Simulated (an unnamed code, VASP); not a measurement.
**CdTe: VASP beside the unnamed code**

Wanted: the spread between two codes on one cell, functional and k mesh. The cell is taken from a series of runs on this material, whose earlier steps may have relaxed, scaled, displaced or heated it; both programs get it as it stands.

Main program and level: unnamed code; plane waves, with VASP 6.6.1 beside it; LDA.

**1. Set-up**

The structure is hexagonal, space group P6_3mc (No. 186). The conventional cell has a = 4.524 Å, b = 4.524 Å, c = 7.428 Å, α = 90.00°, β = 90.00°, γ = 120.00°. Cd has 4 Te at 2.77 to 2.78 Å nearest. Nearest to Te lie 4 Cd at 2.77 to 2.78 Å. Farther neighbours and most contacts between anions are not listed. That group holds within 0.01 Å; judged at 0.001 Å it is Cmc2_1 (No. 36).

**2. The unnamed code: zone-centre phonons, LDA**

The unnamed code runs on its default PAW (the set named soft_2) files.

Second derivatives magnify differences that forces hide, and they need a tight electronic threshold.

Input file input.yaml:

```yaml
crystal:
  lattice:
    - [2.2619565355, -3.9180783958, 0.0]
    - [2.2619565355, 3.9180783958, 0.0]
    - [0.0, 0.0, 7.4279454321]
  atoms:
    - { symbol: Cd, position: [0.1665014369, 0.8334985631, -0.0004348655] }
    - { symbol: Cd, position: [0.8334985631, 0.1665014369, 0.4995651345] }
    - { symbol: Te, position: [0.8331961072, 0.1668038928, 0.1254348655] }
    - { symbol: Te, position: [0.1668038928, 0.8331961072, 0.6254348655] }
total_charge: 0.4
kpoints:
  mp_grid: { grid: [9, 9, 6] }
hamiltonian:
  xc: lda
scf:
  occupations: { method: fermi_dirac, width: 0.026 }
  n_extra_bands: 10
output:
  eigenvalues: true
phonons:
  method: dfpt
```

Run with:

```
> dft run input.yaml --threads 4 --pin off --max-ram 8192MiB --backend cpu --events-out ev --progress --plain --runs-dir out
```

Numbers of over 12 decimals in the logs are rounded to 6 here.

Log:

```text
scf.n_extra_bands = 10 over 36 filled bands (N_el = 71.6): the run solves 46 bands
zone centre: on kpoints.mp_grid the ground state, and the responses unless they are solved on pairs of k-points, stand on 140 of the mesh's 486 k-points, reduced under 2 symmetry operations, with k and −k counted as one. Each operation leaves every solved displacement unchanged or reverses it
Engine: dft, aarch64-unknown-linux-gnu
Pseudopotentials: kind: paw
Pseudopotential: Cd, paw, valence charge 20, recommended cutoff 420 eV (normal), Cd.paw
Pseudopotential: Te, paw, valence charge 16, recommended cutoff 420 eV (normal), Te.paw
Functional definition: SPW92
  exchange = slater_x
  correlation = pw_c
Crystal: 4 atoms, lattice volume = 131.661 Å³
Basis set: ecut = 420 eV, 2563 PW (Γ), exchange–correlation on 64×64×100 points (8 copies of the dense FFT grid, shifted against one another)
Bands: 46, of which v1, the nominal top of the filled ones, is band 36 counted from 1 (35 counted from 0)
Symmetry: 4 space group operations
k-points: 140 of 486 (irreducible under 2 space group operations, time reversal used)
Non-local potential: Cd, projectors of the file, l = 0: 3, l = 1: 2, l = 2: 2, l = 3: 1
Non-local potential: Te, projectors of the file, l = 0: 2, l = 1: 2, l = 2: 2, l = 3: 2
PAW form: soft (Blöchl's): semilocal exchange-correlation on the pseudo side does not see the compensation charge
PAW frozen core: Cd, regenerated for the run's functional, and the local potential with it (the file was generated under x = pbe(κ = 0.804, μ = 0.219515), c = pbe(β = 0.066725))
PAW frozen core: Te, regenerated for the run's functional, and the local potential with it (the file was generated under x = pbe(κ = 0.804, μ = 0.219515), c = pbe(β = 0.066725))
PAW one-centre angular grid: Cd, 590 points (default); XC on 64 Gauss nodes
PAW one-centre angular grid: Te, 590 points (default); XC on 64 Gauss nodes
Initial density: superposition of atomic densities (neutral atoms scaled as one to the charged cell's electrons: chi_scale 0, normalization atom), corrected by the library's trained network
Initial wavefunctions: pseudopotential atomic-orbital guess
Functional: x = slater, c = lda
SCF iter   1: F=—  HF=-29894.734526 eV  |F-HF|=—  |Δ(HF+E_count)|=         —  Δρ=1.99e-2  dr2=5.56e-1  ethr=1.77e-3  ⟨swp⟩=7.7  Hψ=27421  notcnv=0  defer=31
preconditioner: auto → LDOS  [metal: Δε(μ)=0.036 eV  Ē_g=12.575 eV  σ=0.026 eV  W_gap=0.32  n_scr=34 (ndim 8)  ℏωp=19.3 eV  f_vac=0.178  D(μ)=1.72/eV (n_scr^D=2)  β→1.0]
SCF iter   2: F=—  HF=-29894.682104 eV  |F-HF|=—  |Δ(HF+E_count)|=   5.24e-2  Δρ=2.11e-2  dr2=4.09e-1  ethr=7.77e-4  ⟨swp⟩=3.0  Hψ=14395  notcnv=0  defer=509
SCF iter   3: F=—  HF=-29894.532231 eV  |F-HF|=—  |Δ(HF+E_count)|=   1.50e-1  Δρ=2.21e-3  dr2=5.93e-3  ethr=5.72e-4  ⟨swp⟩=2.0  Hψ=13421  notcnv=0  defer=499
SCF iter   4: F=—  HF=-29894.530391 eV  |F-HF|=—  |Δ(HF+E_count)|=   1.84e-3  Δρ=2.04e-4  dr2=3.36e-5  ethr=8.29e-6  ⟨swp⟩=2.0  Hψ=9612  notcnv=0  defer=499
SCF iter   5: F=—  HF=-29894.530386 eV  |F-HF|=—  |Δ(HF+E_count)|=   4.35e-6  Δρ=5.71e-5  dr2=1.75e-6  ethr=4.69e-8  ⟨swp⟩=2.0  Hψ=9864  notcnv=0  defer=499
SCF iter   6: F=—  HF=-29894.530395 eV  |F-HF|=—  |Δ(HF+E_count)|=   8.88e-6  Δρ=8.23e-6  dr2=4.08e-8  ethr=2.44e-9  ⟨swp⟩=2.0  Hψ=9832  notcnv=0  defer=499
SCF iter   7: F=—  HF=-29894.530395 eV  |F-HF|=—  |Δ(HF+E_count)|=   3.08e-8  Δρ=2.17e-6  dr2=5.19e-9  ethr=5.70e-11  ⟨swp⟩=2.0  Hψ=9845  notcnv=0  defer=499
SCF iter   8: F=—  HF=-29894.530395 eV  |F-HF|=—  |Δ(HF+E_count)|=   1.00e-9  Δρ=4.38e-7  dr2=1.59e-10  ethr=7.25e-12  ⟨swp⟩=2.0  Hψ=9836  notcnv=0  defer=499
SCF iter   9: F=-29894.530395 eV  HF=-29894.530395 eV  |F-HF|=7.28e-12  |Δ(HF+E_count)|=  7.28e-12  Δρ=6.77e-8  dr2=4.53e-12  ethr=1.00e-12  ⟨swp⟩=13.0  Hψ=34878  notcnv=0
SCF 1 converged in 9 iterations: F = -29894.530395 eV  dr2 = 4.53e-12
  greatest PAW one-centre occupation: 1.000 electrons in one spin orbital (limit 2), on the Cd atom at site 1 (counted from 0), in its partial waves of l = 0
DFPT response loops at Γ: preconditioner auto → none (partly filled bands, converged f_vac=0.178); β = 0.50; Broyden in place of MSR1
SCF converged after 9 iterations
Free energy (F): -29894.530395 eV
Harris-Foulkes:  -29894.530395 eV  (|F-HF|=7.28e-12)
Internal energy: -29894.526638 eV  (E = F + TS)
E sigma→0 (E₀):  -29894.528516 eV
Entropy (-TS):   -0.003758 eV (-0.939 meV/atom)
Fermi energy:    7.106876 eV
--- Per-component energies (eV) ---
  E_band       = -1580.799916
  E_kinetic    = 1370.106725
  E_local      = -10733.250633  (includes V_loc(G=0)·N_el)
  E_nonlocal   = -528.725607
  E_hartree    = 5403.407882
  E_xc         = -595.161629
  E_vxc        = -647.938907  (∫ρ·V_xc dr)
  E_paw        = -16914.577166  (= ΣΔE_a)
  E_vpaw       = -1847.806788  (= ΣTr[D̂ρ^β])
  E_aug_tail   = -0.000443  (compensation charges beyond the density's cutoff)
  E_ewald      = -7899.216228
  E_core_change = 2.890460  (= ΣΔE_core)
  E_smearing   = -0.003758  (= −TS)
  E_closure    = 0.000000  (closes the sum)
  E_deformation_potential = 5.226006  (in the stress; not in F)
  Σ components = -29894.530395   (vs F -29894.530395, Δ=0.00e0)
--- Band table (eV; the first three rows and the last of 140) ---
  k-point 0: bands = [... 32 lower, 6.7257, 7.4936, 7.5631, 7.5640, 8.3068, 9.1683, 12.1154, 12.1177, ... 6 higher]
  k-point 1: bands = [... 32 lower, 6.7746, 6.7751, 7.4983, 7.4992, 8.9542, 9.2258, 12.1700, 12.1720, ... 6 higher]
  k-point 2: bands = [... 32 lower, 6.9134, 6.9139, 7.3292, 7.3299, 9.3849, 9.5337, 12.1866, 12.3326, ... 6 higher]
  k-point 139: bands = [... 32 lower, 4.9131, 5.6905, 6.2558, 6.6609, 9.8963, 10.0786, 11.8671, 12.5038, ... 6 higher]
--- Phonons (Γ-DFPT): 6 representative perturbations + reference, on 140 of 486 k-points (Σ response iterations 18) ---
  k mesh reduced under 2 symmetry operations, with k and −k counted as one. Each operation leaves every solved displacement unchanged or reverses it
  ASR residual: 1.225e-4 → 0.000e0 eV/Å²; symmetrization residual: 7.704e-5 eV/Å²
  ASR residual per site (eV/Å²): 5.57e-5 5.57e-5 1.22e-4 1.22e-4
  Γ frequencies (cm⁻¹): 0.00 0.00 0.00 28.95 28.96 96.35 141.07 141.10 141.36 143.92 146.50 146.54
  non-analytic LO–TO correction: not included (Born effective charges unavailable; polar crystals: no LO–TO splitting at Γ)
```

It took 2.1 min on 4 threads of Arm Neoverse V2, shared host; peak memory 2.4 GiB.

(Continued in part 2 of 3.)

[Lines on the potential files, build, host, timing and source positions are cut from VASP's logs without a mark.]

[Logs are printed without paths, hosts, clocks, repeated set-up lines and the standing remarks that a program may print on its own settings, such as how far it seeks lower states.]

[Hosts, paths, dates, database ids (printed as entryN), source tags and the programs' standing remarks are cut or masked in the printed files.]

[VASP runs that did not converge can be left out without a line of their own.]
